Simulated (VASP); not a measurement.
# K2BrCl (R-3m) in VASP: further runs, part 2 of 2

VASP 6.6.1. Earlier steps stand in the parts before.

### Step 5. Single point, PBEsol

INCAR reads:

```
PREC     = Accurate       # precision mode
ENCUT    = 520            # plane-wave cutoff, eV
EDIFF    = 1E-6           # SCF threshold, eV
ISMEAR   = 0              # smearing method
SIGMA    = 0.05           # smearing width, eV
LREAL    = F              # projectors in reciprocal space
LASPH    = T              # aspherical terms in the spheres
NELM     = 80             # most SCF steps
ALGO     = Normal         # electronic algorithm
ISIF     = 2              # what is computed and relaxed
LWAVE    = F              # write WAVECAR
LCHARG   = F              # write CHGCAR
GGA      = PS             # functional
NBANDS   = 24             # bands
```

KPOINTS reads:

```
regular mesh
0
Gamma
  6 6 6
```

POSCAR reads:

```
K2BrCl
1.0
    2.2093164034      1.2755494202      7.9562494642
   -2.2093164034      1.2755494202      7.9562494642
    0.0000000000     -2.5510988405      7.9562494642
K Br Cl
2 1 1
Direct
    0.7461906900      0.7461906900      0.7461906900
    0.2538093100      0.2538093100      0.2538093100
    0.5000000000      0.5000000000      0.5000000000
    0.0000000000      0.0000000000      0.0000000000
```

Potentials or basis: VASP PAW PBE potentials, release 64 (K_sv, Br, Cl).

Command:

```console
> cat potpaw_PBE.64/K_sv/POTCAR potpaw_PBE.64/Br/POTCAR potpaw_PBE.64/Cl/POTCAR > POTCAR
> mpirun -np 1 vasp_std > vasp.out
```

OUTCAR:

```text
PREC = Accurate
   ENCUT = 520
   EDIFF = 1E-6
   ISMEAR = 0
   LREAL = F
   LASPH = T
   NELM = 80
   ISIF = 2
   GGA = PS

 ion  position               nearest neighbor table
   1  0.746  0.746  0.746-   4 3.18   4 3.18   4 3.18   3 3.29   3 3.29   3 3.29
   2  0.254  0.254  0.254-   4 3.18   4 3.18   4 3.18   3 3.29   3 3.29   3 3.29
   3  0.500  0.500  0.500-   2 3.29   2 3.29   1 3.29   1 3.29   2 3.29   1 3.29
   4  0.000  0.000  0.000-   1 3.18   1 3.18   2 3.18   2 3.18   1 3.18   2 3.18

[... 842 lines left out ...]
     24       8.0949      0.00000

 [... further k-points ...]
[... 5 lines left out ...]
  --------------------------------------------------------------------------------------
  -------------------------------------------------------------------------------------
  Total       -0.0168740     -0.0168740     -1.1512987      0.0000000      0.0000000      0.0000000
  in kB       -0.2009621     -0.2009621    -13.7114610      0.0000000      0.0000000      0.0000000
  external PRESSURE =      -4.7044617 kB  Pullay stress =       0.0000000 kB

 VOLUME and BASIS-vectors are now :
 -----------------------------------------------------------------------------
  energy-cutoff  :      520.00
  volume of cell :      134.53
      direct lattice vectors                 reciprocal lattice vectors
     2.209316403  1.275549420  7.956249464     0.226314347  0.130662649  0.041895787
    -2.209316403  1.275549420  7.956249464    -0.226314347  0.130662649  0.041895787
     0.000000000 -2.551098840  7.956249464     0.000000000 -0.261325299  0.041895787

 POSITION                                       TOTAL-FORCE (eV/Angst)
 -----------------------------------------------------------------------------------
      0.00000     -0.00000     17.81064        -0.000000     -0.000000      0.009991
      0.00000     -0.00000      6.05811        -0.000000      0.000000     -0.009991
      0.00000     -0.00000     11.93437         0.000000      0.000000     -0.000000
      0.00000      0.00000      0.00000        -0.000000     -0.000000     -0.000000
 -----------------------------------------------------------------------------------
    total drift:                                0.000000      0.000000      0.000000

  FREE ENERGIE OF THE ION-ELECTRON SYSTEM (eV)
  ---------------------------------------------------
  free  energy   TOTEN  =       -13.4333959042 eV

  energy  without entropy=      -13.4333959042  energy(sigma->0) =      -13.43339590
```

stdout:

```text
POSCAR found type information on POSCAR K BrCl
 POSCAR found :  3 types and       4 ions
 scaLAPACK will be used
 -----------------------------------------------------------------------------
|                                                                             |
|                                                                             |
|     You enforced a specific xc type in the INCAR file but a different       |
|     I HOPE YOU KNOW WHAT YOU ARE DOING!                                     |
|                                                                             |
 -----------------------------------------------------------------------------

 LDA part: xc-table for (Slater+PW92), standard interpolation
 POSCAR, INCAR and KPOINTS ok, starting setup
 FFT: planning ... GRIDC
 FFT: planning ... GRID_SOFT
 FFT: planning ... GRID
 WAVECAR not read
 entering main loop
```

Wall time 3 min (1 thread of Intel Xeon 6975P-C (Granite Rapids), shared host); peak memory 0.6 GiB.

Results:

```yaml
Free_energy: -13.4334 eV
Pressure: -0.5 GPa
Largest_force: 0.010 eV/Å
Band_gap_on_the_k_mesh: 4.23 eV
```

Forces on the atoms (eV/Å):
```
K    0.000  0.000  0.010
K    0.000  0.000 -0.010
Br   0.000  0.000  0.000
Cl   0.000  0.000  0.000
```

Caveat: the PAW data sets were made with another functional, which shifts forces and pressure a little.

### Step 6. Single point, PBEsol

INCAR reads:

```
SYSTEM = K2BrCl
PREC = Accurate
ENCUT = 520
EDIFF = 1E-6
ISMEAR = 0
SIGMA = 0.05
LREAL = .False.
LASPH = .True.
NELM = 80
ALGO = Normal
ISIF = 2
LWAVE = .False.
LCHARG = .False.
GGA = PS
NBANDS = 24
```

KPOINTS reads:

```
regular mesh
0
Gamma
  6 6 6
  0 0 0
```

POSCAR reads:

```
K2BrCl
1.0
    2.3118788280      1.3347638637      7.2659781970
   -2.3118788280      1.3347638637      7.2659781970
    0.0000000000     -2.6695277274      7.2659781970
K Br Cl
2 1 1
Direct
    0.7461906900      0.7461906900      0.7461906900
    0.2538093100      0.2538093100      0.2538093100
    0.5000000000      0.5000000000      0.5000000000
    0.0000000000      0.0000000000      0.0000000000
```

Potentials or basis: VASP PAW PBE potentials, release 64 (K_sv, Br, Cl).

Command:

```console
> cat potpaw_PBE.64/K_sv/POTCAR potpaw_PBE.64/Br/POTCAR potpaw_PBE.64/Cl/POTCAR > POTCAR
> mpirun -np 1 vasp_std > vasp.out
```

OUTCAR:

```text
SYSTEM = K2BrCl
   PREC = Accurate
   ENCUT = 520
   EDIFF = 1E-6
   ISMEAR = 0
   LREAL = .False.
   LASPH = .True.
   NELM = 80
   ISIF = 2
   GGA = PS

 ion  position               nearest neighbor table
   1  0.746  0.746  0.746-   4 3.18   4 3.18   4 3.18   3 3.28   3 3.28   3 3.28
   2  0.254  0.254  0.254-   4 3.18   4 3.18   4 3.18   3 3.28   3 3.28   3 3.28
   3  0.500  0.500  0.500-   2 3.28   2 3.28   1 3.28   1 3.28   2 3.28   1 3.28
   4  0.000  0.000  0.000-   1 3.18   1 3.18   2 3.18   2 3.18   1 3.18   2 3.18

  LATTYP: Found a trigonal (rhomboedric) cell.
 ALAT       =     7.7408537931
 COS(alpha) =     0.8216051134

  Lattice vectors:

 A1 = (   2.3118788280,   1.3347638637,   7.2659781970)
 A2 = (  -2.3118788280,   1.3347638637,   7.2659781970)
 A3 = (   0.0000000000,  -2.6695277274,   7.2659781970)

Analysis of symmetry for initial positions (statically):
=====================================================================
 Subroutine PRICEL returns:
 Original cell was already a primitive cell.

 Routine SETGRP: Setting up the symmetry group for a
 trigonal (rhombohedral) supercell.

 Subroutine GETGRP returns: Found 12 space group operations
 (whereof 12 operations were pure point group operations)
 out of a pool of 12 trial point group operations.

The static configuration has the point symmetry D_3d.

Analysis of symmetry for dynamics (positions and initial velocities):
=====================================================================
 Subroutine PRICEL returns:
 Original cell was already a primitive cell.

 Routine SETGRP: Setting up the symmetry group for a
 trigonal (rhombohedral) supercell.

 Subroutine GETGRP returns: Found 12 space group operations
 (whereof 12 operations were pure point group operations)
 out of a pool of 12 trial point group operations.

The dynamic configuration has the point symmetry D_3d.

 Subroutine INISYM returns: Found 12 space group operations
[... 114 lines left out ...]
   EMIN   =  10.00;   EMAX   =-10.00  energy-range for DOS
   EFERMI =   0.00;   METHOD = LEGACY
   ISMEAR =     0;   SIGMA  =   0.05  broadening in eV -4-tet -1-fermi 0-gaus
   EFERMI_NEDOS =   21; number of points for ismear=-14 and -15
   IALGO  =     38    algorithm
   IMIX   =      4    mixing-type and parameters
     AMIX     =   0.40;   BMIX     =  1.00
     AMIX_MAG =   1.60;   BMIX_MAG =  1.00
  volume/ion in A,a.u.               =      33.63       226.96
  Fermi-wavevector in a.u.,A,eV,Ry     =   1.014347  1.916838 13.999032  1.028900
  Thomas-Fermi vector in A             =   2.147569
   LORBIT       =      0    0 simple, 1 ext, 2 COOP (PROOUT), +10 PAW based schemes
   GGA     = PS    functional components
   LHFCALC =     F    Hartree Fock is set to
   AEXX    =    0.0000 exact exchange contribution
   IVDW    =     0    specifies the selected vdW correction
   LEPSILON=     F    determine dielectric tensor
   LRPA    =     F    only Hartree local field effects (RPA)
 non-spin polarized calculation
 Gauss-broadening in eV      SIGMA  =   0.05
  energy-cutoff  :      520.00
  volume of cell :      134.53
 maximum number of plane-waves:      3642
 NGX is ok and might be reduce to    60
   NGX = 29   NGY = 29   NGZ = 29

 number of electron      32.0000001 magnetization

 Free energy of the ion-electron system (eV)
  ---------------------------------------------------
  ext. energy  EPLUGINS =         0.00000000
  ---------------------------------------------------
  free energy    TOTEN  =       -13.46194365 eV

  energy without entropy =      -13.46194365  energy(sigma->0) =      -13.46194365

 E-fermi :  -1.4659     XC(G=0):  -7.6165

 val. band max:       -1.7468876570   @ k =   0.0000   0.0000   0.0000
 cond. band min:       2.7377011120   @ k =   0.0000   0.0000   0.0000
 fundamental gap:      4.4845887689
 Fermi energy:        -1.4658656454

 k-point     1 :       0.0000    0.0000    0.0000
  band No.  band energies     occupation
      1     -29.2383      2.00000
      2     -29.2287      2.00000
      3     -14.2679      2.00000
      4     -14.0299      2.00000
      5     -12.7822      2.00000
      6     -12.7822      2.00000
[... 637 lines left out ...]
     23       7.9102      0.00000
     24       8.1678      0.00000

 [... further k-points ...]
[... 5 lines left out ...]
  --------------------------------------------------------------------------------------
  -------------------------------------------------------------------------------------
  Total       -0.4684213     -0.4684213     -0.0941094      0.0000000      0.0000000      0.0000000
  in kB       -5.5786920     -5.5786920     -1.1208010      0.0000000      0.0000000      0.0000000
  external PRESSURE =      -4.0927284 kB  Pullay stress =       0.0000000 kB

 VOLUME and BASIS-vectors are now :
 -----------------------------------------------------------------------------
  energy-cutoff  :      520.00
  volume of cell :      134.53
      direct lattice vectors                 reciprocal lattice vectors
     2.311878828  1.334763864  7.265978197     0.216274311  0.124866032  0.045875906
    -2.311878828  1.334763864  7.265978197    -0.216274311  0.124866032  0.045875906
     0.000000000 -2.669527727  7.265978197     0.000000000 -0.249732063  0.045875906

 POSITION                                       TOTAL-FORCE (eV/Angst)
 -----------------------------------------------------------------------------------
      0.00000      0.00000     16.26542         0.000000      0.000000     -0.012547
      0.00000      0.00000      5.53252         0.000000     -0.000000      0.012547
      0.00000      0.00000     10.89897         0.000000     -0.000000     -0.000000
      0.00000      0.00000      0.00000         0.000000     -0.000000     -0.000000
 -----------------------------------------------------------------------------------
    total drift:                                0.000000     -0.000000      0.000000

  FREE ENERGIE OF THE ION-ELECTRON SYSTEM (eV)
  ---------------------------------------------------
  free  energy   TOTEN  =       -13.4619436545 eV

  energy  without entropy=      -13.4619436545  energy(sigma->0) =      -13.46194365
```

It took 2.5 min on 1 thread of Intel Xeon 6975P-C (Granite Rapids), shared host; peak memory 0.54 GiB.

Results:

```
Free energy            : -13.4619 eV
Pressure               : -0.4 GPa
Largest force          : 0.013 eV/Å
Band gap on the k mesh : 4.48 eV
```

Forces on the atoms (eV/Å):
```
K    0.000  0.000 -0.013
K    0.000  0.000  0.013
Br   0.000  0.000  0.000
Cl   0.000  0.000  0.000
```

Stress tensor (GPa, compression positive):
```
-0.56  0.00  0.00
 0.00 -0.56  0.00
 0.00  0.00 -0.11
```

Caveat: the PAW data sets were made with another functional, which shifts forces and pressure a little. A k mesh can miss the band edges.

### Step 7. The runs side by side

```tsv
cell	gap on the mesh (eV)	pressure (GPa)	largest force (eV/Å)
a = 7.254 Å, angles 38.8°, 4 atoms	4.35	-0.6	0.03
a = 8.788 Å, angles 28.3°, 4 atoms	3.90	-0.6	0.02
a = 7.564 Å, angles 36.1°, 4 atoms	4.49	-0.4	0.02
a = 8.355 Å, angles 30.7°, 4 atoms	4.23	-0.5	0.01
a = 7.741 Å, angles 34.8°, 4 atoms	4.48	-0.4	0.01
```

Alike in all rows: task single point; level PBEsol; potentials or basis VASP PAW PBE potentials, release 64 (K_sv, Br, Cl); no spin polarisation; k mesh 6 × 6 × 6; cutoff (eV) 520; smearing gaussian 0.05 eV.

Caveats: the PAW data sets were made with another functional, which shifts forces and pressure a little.

Absolute energies hang on the potentials; compare differences alone.
